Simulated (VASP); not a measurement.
# ZrSeS (P3m1) in VASP: further runs

Runs on ZrSeS. Level: r2SCAN+D4. Tasks: single point.

All numbers are computed with VASP 6.6.1; they aren't measurements. Logs are shortened: lines on timing, memory, paths and dates and some standing lists are left out, and cuts for length are marked.

### 1 The cell of the first run

It takes space group P3m1 (No. 156, trigonal). The conventional cell has a = 3.594 Å, b = 3.594 Å, c = 5.975 Å, α = 90.00°, β = 90.00°, γ = 120.00°. Zr (site symmetry 3m) has 3 S at 2.46 Å and 3 Se at 2.59 Å within 3.2 Å. Se (site symmetry 3m) has 3 Zr at 2.59 Å within 3.4 Å. S (site symmetry 3m) has 3 Zr at 2.46 Å within 3.2 Å.

### 2 Single point, r2SCAN+D4

POSCAR reads:

```
ZrSeS
1.0
    3.5935878916      0.0000000000      0.0000000000
   -1.7967939458      3.1121383581      0.0000000000
    0.0000000000      0.0000000000      5.9747290289
Zr Se S
1 1 1
Direct
    0.6666666667      0.3333333333      0.0125100000
    0.3333333333      0.6666666667      0.7533780000
    0.0000000000      0.0000000000      0.2341120000
```

INCAR.step1 reads:

```
PREC = Accurate
ENCUT = 550
ISMEAR = 0
SIGMA = 0.01
LREAL = False
LASPH = True
NELM = 120
NBANDS = 19
GGA = PE
ALGO = Normal
EDIFF = 1E-5
LWAVE = True
LCHARG = False
GGA_COMPAT = False
```

INCAR.step2 reads:

```
PREC = Accurate
ENCUT = 550
EDIFF = 1E-6
ISMEAR = 0
SIGMA = 0.01
LREAL = False
LASPH = True
NELM = 120
ALGO = Normal
ISIF = 2
LWAVE = False
LCHARG = False
METAGGA = R2SCAN
LMIXTAU = True
IVDW = 13
VDW_S6 = 1.0
VDW_S8 = 0.6018749
VDW_A1 = 0.51559235
VDW_A2 = 5.77342911
NBANDS = 19
ISTART = 1
GGA_COMPAT = False
```

KPOINTS reads:

```
regular mesh
0
Gamma
  6 6 4
```

Potentials or basis: VASP PAW PBE potentials, release 64 (Zr_sv, Se, S).

The run is started by

```console
> cat potpaw_PBE.64/Zr_sv/POTCAR potpaw_PBE.64/Se/POTCAR potpaw_PBE.64/S/POTCAR > POTCAR
> cp INCAR.step1 INCAR
> mpirun -np 1 vasp_std > vasp.out
> cp INCAR.step2 INCAR
> mpirun -np 1 vasp_std > vasp.out
```

OUTCAR:

```text
PREC = Accurate
   ENCUT = 550
   EDIFF = 1E-6
   ISMEAR = 0
   LREAL = False
   LASPH = True
   NELM = 120
   ISIF = 2
   METAGGA = R2SCAN
   IVDW = 13
   ISTART = 1

 ion  position               nearest neighbor table
   1  0.667  0.333  0.013-   3 2.46   3 2.46   3 2.46   2 2.59   2 2.59   2 2.59
   2  0.333  0.667  0.753-   1 2.59   1 2.59   1 2.59
   3  0.000  0.000  0.234-   1 2.46   1 2.46   1 2.46

  LATTYP: Found a hexagonal cell.
 ALAT       =     3.5935878916
 C/A-ratio  =     1.6626082926

  Lattice vectors:

 A1 = (   3.5935878916,   0.0000000000,   0.0000000000)
 A2 = (  -1.7967939458,   3.1121383581,   0.0000000000)
 A3 = (   0.0000000000,   0.0000000000,   5.9747290289)

Analysis of symmetry for initial positions (statically):
=====================================================================
 Subroutine PRICEL returns:
 Original cell was already a primitive cell.

 Routine SETGRP: Setting up the symmetry group for a
 hexagonal supercell.

 Subroutine GETGRP returns: Found  6 space group operations
 (whereof  6 operations were pure point group operations)
 out of a pool of 24 trial point group operations.

The static configuration has the point symmetry C_3v.

Analysis of symmetry for dynamics (positions and initial velocities):
=====================================================================
 Subroutine PRICEL returns:
 Original cell was already a primitive cell.

 Routine SETGRP: Setting up the symmetry group for a
 hexagonal supercell.

 Subroutine GETGRP returns: Found  6 space group operations
 (whereof  6 operations were pure point group operations)
 out of a pool of 24 trial point group operations.

The dynamic configuration has the point symmetry C_3v.

 Subroutine INISYM returns: Found  6 space group operations
 (whereof  6 operations are pure point group operations),
 and found     1 'primitive' translations

----------------------------------------------------------------------------------------

                                     Primitive cell

  volume of cell :      66.8198

  direct lattice vectors                    reciprocal lattice vectors
     3.593587892  0.000000000  0.000000000     0.278273422  0.160661238  0.000000000
    -1.796793946  3.112138358  0.000000000     0.000000000  0.321322475  0.000000000
     0.000000000  0.000000000  5.974729029     0.000000000  0.000000000  0.167371607

  length of vectors
[... 82 lines left out ...]
   NELM   =    120;   NELMIN=  2; NELMDL=  0     # of ELM steps
   EDIFF  = 0.1E-05   stopping-criterion for ELM
   LREAL  =      F    real-space projection
   EDIFFG = 0.1E-04   stopping-criterion for IOM
   NSW    =      0    number of steps for IOM
   IBRION =     -1    ionic relax: 0-MD 1-quasi-New 2-CG
   NFREE  =      0    steps in history (QN), initial steepest desc. (CG)
   ISIF   =      2    stress and relaxation
   ISYM   =      2    0-nonsym 1-usesym 2-fastsym
   POTIM  = 0.5000    time-step for ionic-motion
   TEBEG  =    0.0;   TEEND  =   0.0 temperature during run
   PSTRESS=    0.0 pullay stress
   NELECT =      24.0000    total number of electrons
   NUPDOWN=      -1.0000    fix difference up-down
   EMIN   =  10.00;   EMAX   =-10.00  energy-range for DOS
   EFERMI =   0.00;   METHOD = LEGACY
   ISMEAR =     0;   SIGMA  =   0.01  broadening in eV -4-tet -1-fermi 0-gaus
   EFERMI_NEDOS =   21; number of points for ismear=-14 and -15
   IALGO  =     38    algorithm
   IMIX   =      4    mixing-type and parameters
     AMIX     =   0.40;   BMIX     =  1.00
     AMIX_MAG =   1.60;   BMIX_MAG =  1.00
  volume/ion in A,a.u.               =      22.27       150.31
  Fermi-wavevector in a.u.,A,eV,Ry     =   1.163706  2.199086 18.425183  1.354213
  Thomas-Fermi vector in A             =   2.300253
   LORBIT       =      0    0 simple, 1 ext, 2 COOP (PROOUT), +10 PAW based schemes
   METAGGA = R2SCAN    functional components
   LHFCALC =     F    Hartree Fock is set to
   AEXX    =    0.0000 exact exchange contribution
   IVDW    =    13    specifies the selected vdW correction
   LEPSILON=     F    determine dielectric tensor
   LRPA    =     F    only Hartree local field effects (RPA)
 non-spin polarized calculation
 Gauss-broadening in eV      SIGMA  =   0.01
  energy-cutoff  :      550.00
  volume of cell :       66.82
 maximum number of plane-waves:      1980
   NGX = 13   NGY = 13   NGZ = 23

 number of electron      24.0000000 magnetization

 Free energy of the ion-electron system (eV)
  ---------------------------------------------------
  ext. energy  EPLUGINS =         0.00000000
  ---------------------------------------------------
  free energy    TOTEN  =       -49.76061810 eV

  energy without entropy =      -49.76061810  energy(sigma->0) =      -49.76061810

 E-fermi :   5.2255     XC(G=0): -10.3803

 val. band max:        5.1472927827   @ k =   0.0000   0.0000   0.0000
 cond. band min:       5.9214813239   @ k =   0.5000   0.0000   0.5000
 fundamental gap:      0.7741885412
 Fermi energy:         5.2255176197

 k-point     1 :       0.0000    0.0000    0.0000
  band No.  band energies     occupation
      1     -45.4981      2.00000
      2     -22.9714      2.00000
      3     -22.7621      2.00000
      4     -22.7621      2.00000
      5      -8.9608      2.00000
      6      -7.2421      2.00000
[... 505 lines left out ...]
      6      -7.2515      2.00000
[... 11 lines left out ...]
     18      13.5732      0.00000
     19      13.9948      0.00000

------------------------ aborting loop because EDIFF is reached ----------------------------------------

  DFT-D4 for vdW energy calculation

  Edisp (eV):   -0.33793

  FORCE on cell =-STRESS in cart. coord.  units (eV):
  Direction    XX          YY          ZZ          XY          YZ          ZX
  --------------------------------------------------------------------------------------
  -------------------------------------------------------------------------------------
  Total       5.98422     5.98422     4.90856    -0.00000     0.00000     0.00000
  in kB     143.48708   143.48708   117.69531    -0.00000     0.00000     0.00000
  external pressure =      134.89 kB  Pullay stress =        0.00 kB

 VOLUME and BASIS-vectors are now :
 -----------------------------------------------------------------------------
  energy-cutoff  :      550.00
  volume of cell :       66.82
      direct lattice vectors                 reciprocal lattice vectors
     3.593587892  0.000000000  0.000000000     0.278273422  0.160661238  0.000000000
    -1.796793946  3.112138358  0.000000000     0.000000000  0.321322475  0.000000000
     0.000000000  0.000000000  5.974729029     0.000000000  0.000000000  0.167371607

 POSITION                                       TOTAL-FORCE (eV/Angst)
 -----------------------------------------------------------------------------------
      1.79679      1.03738      0.07474         0.000000      0.000000      0.056941
     -0.00000      2.07476      4.50123         0.000000      0.000000     -1.712755
      0.00000      0.00000      1.39876         0.000000     -0.000000      1.655815
 -----------------------------------------------------------------------------------
    total drift:                               -0.000000      0.000000     -0.000093

  FREE ENERGIE OF THE ION-ELECTRON SYSTEM (eV)
  ---------------------------------------------------
  free  energy   TOTEN  =       -50.0985446369 eV

  energy  without entropy=      -50.0985446369  energy(sigma->0) =      -50.09854464
```

OSZICAR.step1:

```text
N       E                     dE             d eps       ncg     rms          rms(c)
DAV:   1     0.177983634261E+03    0.17798E+03   -0.12314E+04   912   0.121E+03
DAV:   2    -0.983327535193E+01   -0.18782E+03   -0.18394E+03  1158   0.298E+02
DAV:   3    -0.213198856781E+02   -0.11487E+02   -0.11431E+02  1548   0.632E+01
DAV:   4    -0.216335569280E+02   -0.31367E+00   -0.31307E+00  1191   0.947E+00
DAV:   5    -0.216477411890E+02   -0.14184E-01   -0.14181E-01  1351   0.152E+00    0.189E+01
DAV:   6    -0.201748980167E+02    0.14728E+01   -0.42298E+00  1029   0.122E+01    0.849E+00
DAV:   7    -0.201056519729E+02    0.69246E-01   -0.53410E-01  1169   0.395E+00    0.351E+00
DAV:   8    -0.201147249127E+02   -0.90729E-02   -0.68683E-02  1117   0.155E+00    0.900E-01
DAV:   9    -0.201142061041E+02    0.51881E-03   -0.86353E-03  1088   0.601E-01    0.350E-01
DAV:  10    -0.201143573021E+02   -0.15120E-03   -0.14730E-03  1049   0.241E-01    0.122E-01
DAV:  11    -0.201143559236E+02    0.13785E-05   -0.10903E-04  1219   0.678E-02    0.592E-02
DAV:  12    -0.201143863294E+02   -0.30406E-04   -0.65095E-05  1011   0.567E-02    0.134E-02
DAV:  13    -0.201143866230E+02   -0.29352E-06   -0.20156E-06   637   0.104E-02
   1 F= -.20114387E+02 E0= -.20114387E+02  d E =-.315146-152
```

Run time: 3.6 min. Hardware: 1 thread of AMD EPYC 7R13, shared host; peak memory 0.19 GiB.

Results:

```yaml
Free_energy: -50.0985 eV
Pressure: 13.5 GPa
Largest_force: 1.713 eV/Å
Band_gap_on_the_k_mesh: 0.77 eV (least direct gap 1.50 eV)
Dispersion_energy_per_atom: -0.113 eV
```

Forces on the atoms (eV/Å):
```
Zr   0.000  0.000  0.057
Se   0.000  0.000 -1.713
S    0.000  0.000  1.656
```

Stress tensor (GPa, compression positive):
```
14.35  0.00  0.00
 0.00 14.35  0.00
 0.00  0.00 11.77
```

Levels at points of the mesh, in eV from the valence-band top:
```
           k point  band 10  band 11  band 12  band 13  band 14  band 15
(0.00, 0.00, 0.00)    -0.31     0.00     0.00     1.50     1.50     2.38
(0.50, 0.00, 0.00)    -3.14    -2.22    -1.36     1.05     3.49     3.90
(0.00, 0.00, 0.50)    -2.25    -0.13    -0.13     1.47     1.47     3.00
(0.50, 0.00, 0.50)    -2.93    -1.16    -1.12     0.77     3.48     3.87
```

Caveat: the cell stands under pressure; the PAW data sets were made with another functional, which shifts forces and pressure a little.

### 3 Single point, r2SCAN+D4

This run uses another cell than the first one, of 23.29 Å³/atom.

POSCAR reads:

```
ZrSeS
1.0
    3.6472314405      0.0000000000      0.0000000000
   -1.8236157202      3.1585950334      0.0000000000
    0.0000000000      0.0000000000      6.0639172381
Zr Se S
1 1 1
Direct
    0.6666666667      0.3333333333      0.0125100000
    0.3333333333      0.6666666667      0.7533780000
    0.0000000000      0.0000000000      0.2341120000
```

INCAR.step1 reads:

```
PREC = Accurate
ENCUT = 550
ISMEAR = 0
SIGMA = 0.01
LREAL = F
LASPH = T
NELM = 120
NBANDS = 19
GGA = PE
ALGO = Normal
EDIFF = 1E-5
LWAVE = T
LCHARG = F
GGA_COMPAT = F
```

INCAR.step2 reads:

```
PREC = Accurate
ENCUT = 550
EDIFF = 1E-6
ISMEAR = 0
SIGMA = 0.01
LREAL = F
LASPH = T
NELM = 120
ALGO = Normal
ISIF = 2
LWAVE = F
LCHARG = F
METAGGA = R2SCAN
LMIXTAU = T
IVDW = 13
VDW_S6 = 1.0
VDW_S8 = 0.6018749
VDW_A1 = 0.51559235
VDW_A2 = 5.77342911
NBANDS = 19
ISTART = 1
GGA_COMPAT = F
```

KPOINTS reads:

```
Automatic mesh
0
Gamma
  6 6 4
```

Potentials or basis: VASP PAW PBE potentials, release 64 (Zr_sv, Se, S).

The run is started by

```console
> cat potpaw_PBE.64/Zr_sv/POTCAR potpaw_PBE.64/Se/POTCAR potpaw_PBE.64/S/POTCAR > POTCAR
> cp INCAR.step1 INCAR
> mpirun -np 1 vasp_std > vasp.out
> cp INCAR.step2 INCAR
> mpirun -np 1 vasp_std > vasp.out
```

Run time: 4.5 min. Hardware: 1 thread of AMD EPYC 7R13, shared host; peak memory 0.19 GiB.

The run converged. Its results:

| Item | Value |
| --- | --- |
| Free energy | -50.2991 eV |
| Pressure | 7.8 GPa |
| Largest force | 1.046 eV/Å |
| Band gap on the k mesh | 0.86 eV (least direct gap 1.53 eV) |
| Dispersion energy per atom | -0.108 eV |

Forces on the atoms (eV/Å):
```
Zr   0.000  0.000  0.033
Se   0.000  0.000 -1.046
S    0.000  0.000  1.013
```

Stress tensor (GPa, compression positive):
```
8.35 0.00 0.00
0.00 8.35 0.00
0.00 0.00 6.75
```

Levels at points of the mesh, in eV from the valence-band top:
```csv
k point,band 10,band 11,band 12,band 13,band 14,band 15
"(0.00, 0.00, 0.00)",-0.27,0.00,0.00,1.53,1.53,2.38
"(0.50, 0.00, 0.00)",-2.95,-2.09,-1.30,1.10,3.38,3.75
"(0.00, 0.00, 0.50)",-2.08,-0.12,-0.12,1.51,1.51,2.89
"(0.50, 0.00, 0.50)",-2.76,-1.12,-1.08,0.86,3.37,3.73
```

Caveat: the cell stands under pressure; the PAW data sets were made with another functional, which shifts forces and pressure a little. A k mesh can miss the band edges.
